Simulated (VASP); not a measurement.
**LaBi: the relaxed cell at several levels**

Aim: relax LaBi at several levels and hold each cell against experiment. The levels: LDA, PBEsol, r2SCAN, r2SCAN + rVV10, optB86b-vdW, SCAN and optB88-vdW. LASPH is on for some levels and off for others; the table marks which. The start is a cell from a database of measured crystal structures.

Calculated with VASP 6.6.1; LDA; plane waves and PAW (La, Bi_d), in the first sound run; inputs show where later runs differ.

The database entry behind the starting cell differs from later determinations by our own check (about 0.2 % short), so it need not match the best structure at ambient conditions.

**1. The structure**

Before any relaxation, the start is as follows. The structure is cubic, space group Fm-3m (No. 225). Conventional cell: a = 6.565 Å, b = 6.565 Å, c = 6.565 Å, α = 90.00°, β = 90.00°, γ = 90.00°. Nearest to La lie 6 Bi at 3.28 Å. Bi has 6 La at 3.28 Å nearest. Farther neighbours are not listed.

Structure file:

```cif
data_structure
_symmetry_space_group_name_H-M 'Fm-3m'
_symmetry_Int_Tables_number 225
_cell_length_a 6.5650
_cell_length_b 6.5650
_cell_length_c 6.5650
_cell_angle_alpha 90.000
_cell_angle_beta 90.000
_cell_angle_gamma 90.000
_cell_volume 282.95
loop_
_atom_site_label
_atom_site_type_symbol
_atom_site_symmetry_multiplicity
_atom_site_Wyckoff_symbol
_atom_site_fract_x
_atom_site_fract_y
_atom_site_fract_z
_atom_site_occupancy
La1 La 4 a 0.00000 0.00000 0.00000 1
Bi1 Bi 4 b 0.50000 0.00000 0.00000 1
```

**2. Relaxation with LDA**

Properties are meant for the cell that this level of theory prefers, so cell and atoms are relaxed first (ISIF = 3) until forces and stress are small; EDIFFG sets the threshold. LDA, the lowest rung, knows the local density alone.

Contents of INCAR:

```
SYSTEM = LaBi
PREC = Accurate
ENCUT = 520
EDIFF = 1E-06
NELM = 100
ISMEAR = -1
SIGMA = 0.05
LREAL = .FALSE.
ALGO = Normal
GGA = CA
NBANDS = 19
LORBIT = 11
LWAVE = .FALSE.
LCHARG = .FALSE.
KPAR = 2
IBRION = 2
NSW = 60
ISIF = 3
EDIFFG = -0.01
```

Contents of POSCAR:

```
LaBi
1.0
    0.0000000000      3.2825000000      3.2825000000
    3.2825000000      0.0000000000      3.2825000000
    3.2825000000      3.2825000000      0.0000000000
La Bi
1 1
Direct
    0.0000000000      0.0000000000      0.0000000000
    0.5000000000      0.5000000000      0.5000000000
```

Contents of KPOINTS:

```
Automatic mesh
0
Gamma
7 7 7
0 0 0
```

PAW data sets: La and Bi_d (PBE family, release 64).

The run is started by

```
mpirun -np 2 vasp_std
```

Output:

```text
[banner, memory and clock lines left out]
running    2 mpi-ranks, on    1 nodes
 distrk:  each k-point on    1 cores,    2 groups
 distr:  one band on    1 cores,    1 groups

 POSCAR found type information on POSCAR LaBi
 POSCAR found :  2 types and       2 ions
|                                                                             |
|               ----> ADVICE to this user running VASP <----                  |
|                                                                             |
|     You enforced a specific xc type in the INCAR file but a different       |
|     [... a line on the potential file left out ...]
|     I HOPE YOU KNOW WHAT YOU ARE DOING!                                     |
|                                                                             |

 LDA part: xc-table for (Slater(with rela. corr.)+CA(PZ))
 , standard interpolation
 POSCAR, INCAR and KPOINTS ok, starting setup
 FFT: planning ... GRIDC
 FFT: planning ... GRID_SOFT
 FFT: planning ... GRID
 WAVECAR not read
 entering main loop
       N       E                     dE             d eps       ncg     rms          rms(c)
DAV:   1     0.274768024841E+03    0.27477E+03   -0.11589E+04   760   0.195E+03
DAV:   2     0.178332276726E+02   -0.25693E+03   -0.25033E+03   968   0.362E+02
DAV:   3    -0.104959309135E+02   -0.28329E+02   -0.27841E+02  1014   0.164E+02
DAV:   4    -0.123953561232E+02   -0.18994E+01   -0.16864E+01  1434   0.344E+01
DAV:   5    -0.124699728415E+02   -0.74617E-01   -0.74583E-01  1128   0.534E+00    0.300E+00
DAV:   6    -0.123822487017E+02    0.87724E-01   -0.18562E-01  1493   0.369E+00    0.161E+00
DAV:   7    -0.123461849863E+02    0.36064E-01   -0.77540E-02  1176   0.291E+00    0.384E-01
DAV:   8    -0.123458954596E+02    0.28953E-03   -0.22695E-03  1317   0.414E-01    0.175E-01
DAV:   9    -0.123457954309E+02    0.10003E-03   -0.54166E-04  1176   0.243E-01    0.162E-02
DAV:  10    -0.123457992767E+02   -0.38458E-05   -0.35752E-05  1314   0.608E-02    0.934E-03
DAV:  11    -0.123458006447E+02   -0.13680E-05   -0.29839E-06   992   0.126E-02    0.117E-03
DAV:  12    -0.123458006715E+02   -0.26752E-07   -0.29379E-07   832   0.658E-03
   1 F= -.12345801E+02 E0= -.12344463E+02  d E =-.123458E+02
 curvature:   0.00 expect dE= 0.000E+00 dE for cont linesearch  0.000E+00
 trial: gam= 0.00000 g(F)=  0.471E-58 g(S)=  0.304E-01 ort = 0.000E+00 (trialstep = 0.100E+01)
 search vector abs. value=  0.304E-01
 bond charge predicted
       N       E                     dE             d eps       ncg     rms          rms(c)
DAV:   1    -0.129469430809E+02   -0.60114E+00   -0.16752E+01  1075   0.494E+01    0.396E+00
DAV:   2    -0.124365635320E+02    0.51038E+00   -0.12879E+00  1077   0.161E+01    0.155E+00
DAV:   3    -0.123476778357E+02    0.88886E-01   -0.43280E-01  1143   0.787E+00    0.182E-01
DAV:   4    -0.123490714992E+02   -0.13937E-02   -0.22683E-02  1267   0.147E+00    0.134E-01
DAV:   5    -0.123495506704E+02   -0.47917E-03   -0.43295E-03  1207   0.510E-01    0.677E-02
DAV:   6    -0.123497252768E+02   -0.17461E-03   -0.94456E-04  1367   0.227E-01    0.377E-02
DAV:   7    -0.123497463348E+02   -0.21058E-04   -0.25277E-04  1276   0.133E-01    0.159E-02
DAV:   8    -0.123497337102E+02    0.12625E-04   -0.60240E-05  1253   0.574E-02    0.492E-03
DAV:   9    -0.123497334065E+02    0.30376E-06   -0.62472E-06  1277   0.206E-02
   2 F= -.12349733E+02 E0= -.12348252E+02  d E =-.393274E-02
 trial-energy change:   -0.003933  1 .order   -0.003425   -0.030446    0.023596
 step:   0.5771(harm=  0.5634)  dis= 0.00000  next Energy=   -12.354684 (dE=-0.888E-02)
 bond charge predicted
       N       E                     dE             d eps       ncg     rms          rms(c)
DAV:   1    -0.124619449860E+02   -0.11221E+00   -0.31139E+00  1081   0.223E+01    0.167E+00
DAV:   2    -0.123699145302E+02    0.92030E-01   -0.22925E-01  1131   0.666E+00    0.627E-01
DAV:   3    -0.123546463342E+02    0.15268E-01   -0.71152E-02  1143   0.334E+00    0.690E-02
DAV:   4    -0.123547514470E+02   -0.10511E-03   -0.26159E-03  1235   0.492E-01    0.622E-02
DAV:   5    -0.123548096393E+02   -0.58192E-04   -0.27523E-04  1278   0.113E-01    0.564E-02
DAV:   6    -0.123547526271E+02    0.57012E-04   -0.28065E-04  1273   0.136E-01    0.223E-02
DAV:   7    -0.123547378412E+02    0.14786E-04   -0.13644E-04  1409   0.105E-01    0.978E-03
DAV:   8    -0.123547340998E+02    0.37414E-05   -0.19969E-05  1244   0.372E-02    0.257E-03
DAV:   9    -0.123547343567E+02   -0.25689E-06   -0.35056E-06  1014   0.121E-02
   3 F= -.12354734E+02 E0= -.12353346E+02  d E =-.893369E-02
 curvature:  -0.28 expect dE=-0.133E-05 dE for cont linesearch -0.133E-05
 trial: gam= 0.00000 g(F)=  0.462E-60 g(S)=  0.473E-05 ort =-0.379E-03 (trialstep = 0.915E+00)
 search vector abs. value=  0.473E-05
 reached required accuracy - stopping structural energy minimisation
```

Elapsed: 28 s, on 2 MPI ranks of AMD EPYC 9R45, shared host; peak memory 0.37 GiB.

Lines that name or quote the potential files are left out of all logs, and their timing lines are given in words.

Parts of OUTCAR (step 2):

```text
ion  position               nearest neighbor table
   1  0.000  0.000  0.000-   2 3.28   2 3.28   2 3.28   2 3.28   2 3.28   2 3.28
   2  0.500  0.500  0.500-   1 3.28   1 3.28   1 3.28   1 3.28   1 3.28   1 3.28

  LATTYP: Found a face centered cubic cell.
 ALAT       =     6.5650000000

 Subroutine GETGRP returns: Found 48 space group operations
 (whereof 48 operations were pure point group operations)

The static configuration has the point symmetry O_h .

 Found     20 irreducible k-points:

   k-points           NKPTS =     20   k-points in BZ     NKDIM =     20   number of bands    NBANDS=     19

   dimension x,y,z NGX =    36 NGY =   36 NGZ =   36
   dimension x,y,z NGXF=    72 NGYF=   72 NGZF=   72

   ENCUT  =  520.0 eV  38.22 Ry    6.18 a.u.   8.63  8.63  8.63*2*pi/ulx,y,z

   NELECT =      26.0000    total number of electrons

 k-points in reciprocal lattice and weights: Automatic mesh
   0.00000000  0.00000000  0.00000000       0.003
   0.14285714  0.00000000  0.00000000       0.023
   0.28571429  0.00000000  0.00000000       0.023
   0.42857143  0.00000000  0.00000000       0.023
   0.14285714  0.14285714  0.00000000       0.017
   0.28571429  0.14285714  0.00000000       0.070
   0.42857143  0.14285714  0.00000000       0.070
  -0.42857143  0.14285714  0.00000000       0.070
  -0.28571429  0.14285714  0.00000000       0.070
[...]
-0.42857143  0.42857143  0.14285714       0.070
  -0.28571429  0.42857143  0.14285714       0.070

 average (electrostatic) potential at core
       1 -96.9041       2-102.5332

 E-fermi :   6.8921

 k-point     1 :       0.0000    0.0000    0.0000
  band No.  band energies     occupation
    ...
      6     -14.5671      2.00000
      7      -9.2223      2.00000
      8      -9.2223      2.00000
      9      -9.2223      2.00000
     10      -3.6279      2.00000
     11       7.2136      0.00322
     12       7.2136      0.00322
     13       7.2136      0.00322
     14       8.1522      0.00000
     15       8.1522      0.00000
    ...

 k-point     2 :       0.1429    0.0000    0.0000
  band No.  band energies     occupation
    ...
      9      -9.2137      2.00000
     10      -3.4246      2.00000
     11       6.0788      2.00000
     12       6.5920      1.99507
     13       6.5920      1.99507
     14       8.1858      0.00000
     15       8.3664      0.00000
     16       8.3664      0.00000
     17       8.9546      0.00000
     18       9.0701      0.00000
    ...

 k-point     3 :       0.2857    0.0000    0.0000
  band No.  band energies     occupation
    ...
      9      -9.1945      2.00000
     10      -2.9505      2.00000
     11       4.5990      2.00000
     12       5.7674      2.00000
     13       5.7674      2.00000
     14       8.3205      0.00000
     15       8.7324      0.00000
     16       8.7324      0.00000
     17       9.0964      0.00000
     18       9.0965      0.00000
    ...

  Total        0.0080841      0.0080841      0.0080841      0.0000000     -0.0000000      0.0000000
  in kB        0.1881560      0.1881560      0.1881560      0.0000000     -0.0000000      0.0000000
  external PRESSURE =       0.1881560 kB  Pullay stress =       0.0000000 kB

  energy-cutoff  :      520.00
  volume of cell :       68.84
      direct lattice vectors                 reciprocal lattice vectors
    -0.000000000  3.252859425  3.252859425    -0.153710915  0.153710915  0.153710915
     3.252859425  0.000000000  3.252859425     0.153710915 -0.153710915  0.153710915
     3.252859425  3.252859425 -0.000000000     0.153710915  0.153710915 -0.153710915

 POSITION                                       TOTAL-FORCE (eV/Angst)
 -----------------------------------------------------------------------------------
      0.00000      0.00000      0.00000        -0.000000     -0.000000      0.000000
      3.25286      3.25286      3.25286         0.000000      0.000000     -0.000000
 -----------------------------------------------------------------------------------
    total drift:                                0.000000      0.000000      0.000000

  FREE ENERGIE OF THE ION-ELECTRON SYSTEM (eV)
  ---------------------------------------------------
  free  energy   TOTEN  =       -12.3547343567 eV

  energy  without entropy=      -12.3519584454  energy(sigma->0) =      -12.35334640

 reached required accuracy - stopping structural energy minimisation

 total charge
# of ion       s       p       d       f       tot
--------------------------------------------------
    1        2.041   5.616   0.721   0.129   8.507
    2        1.437   1.750   9.887   0.000  13.074
--------------------------------------------------
tot          3.479   7.366  10.608   0.129  21.581

[... 3 further parts left out ...]
```

The k-mesh is coarse for a metal. The PAW data sets were made with PBE, though LDA sets exist; this is a small mismatch. The run keeps the 48 symmetry operations of its start, so it cannot find a distortion of lower symmetry.

Relaxation path:

| step | energy less that of the first step (eV) | largest force (eV/Å) | pressure (GPa) | volume (Å³) |
| --- | --- | --- | --- | --- |
| 1 | 0.0000 | 0.0000 | -1.47 | 70.74 |
| 2 | -0.0039 | 0.0000 | 1.19 | 67.47 |
| 3 | -0.0089 | 0.0000 | 0.02 | 68.84 |

| conventional cell, symmetrised | before | after | change |
| --- | --- | --- | --- |
| a (Å) | 6.565 | 6.506 | -0.9 % |
| b (Å) | 6.565 | 6.506 | -0.9 % |
| c (Å) | 6.565 | 6.506 | -0.9 % |
| volume (Å³/atom) | 35.37 | 34.42 | -2.7 % |

Final coordinates:

```
La Bi
1.0
     0.00000    3.25286    3.25286
     3.25286    0.00000    3.25286
     3.25286    3.25286    0.00000
La Bi
1 1
Direct
  0.00000 0.00000 0.00000
  0.50000 0.50000 0.50000
```

This step gave:

```yaml
electrons: 26
bands: 19
irreducible_k_points: 20
symmetry_operations: 48
free_energy_toten: -12.35 eV
energy_at_zero_smearing: -12.35 eV
fermi_energy: 6.892 eV
pressure: 0.01882 GPa
metallic: yes
scf_cycles_over_all_ionic_steps: 30
```

It ends with forces that vanish by symmetry and a pressure of 0.02 GPa. The volume lies -2.7 % from that of the database's start, which holds the thermal and zero-point expansion of its experiment. The conventional cell has a = 6.506 Å.

(Part 1 of 3 ends here.)

[Lines on the potential files, build, host, timing and source positions are cut from VASP's logs without a mark.]

[Logs are printed without paths, hosts, clocks, repeated set-up lines and the standing remarks that a program may print on its own settings, such as how far it seeks lower states.]

[Hosts, paths, dates, database ids (printed as entryN), source tags and the programs' standing remarks are cut or masked in the printed files.]

[A measured line is paired with the nearest computed mode of its activity, which favours agreement.]

[In band tables of VASP the shares of atoms and orbitals are scaled to a sum of 1 inside the atoms' spheres.]
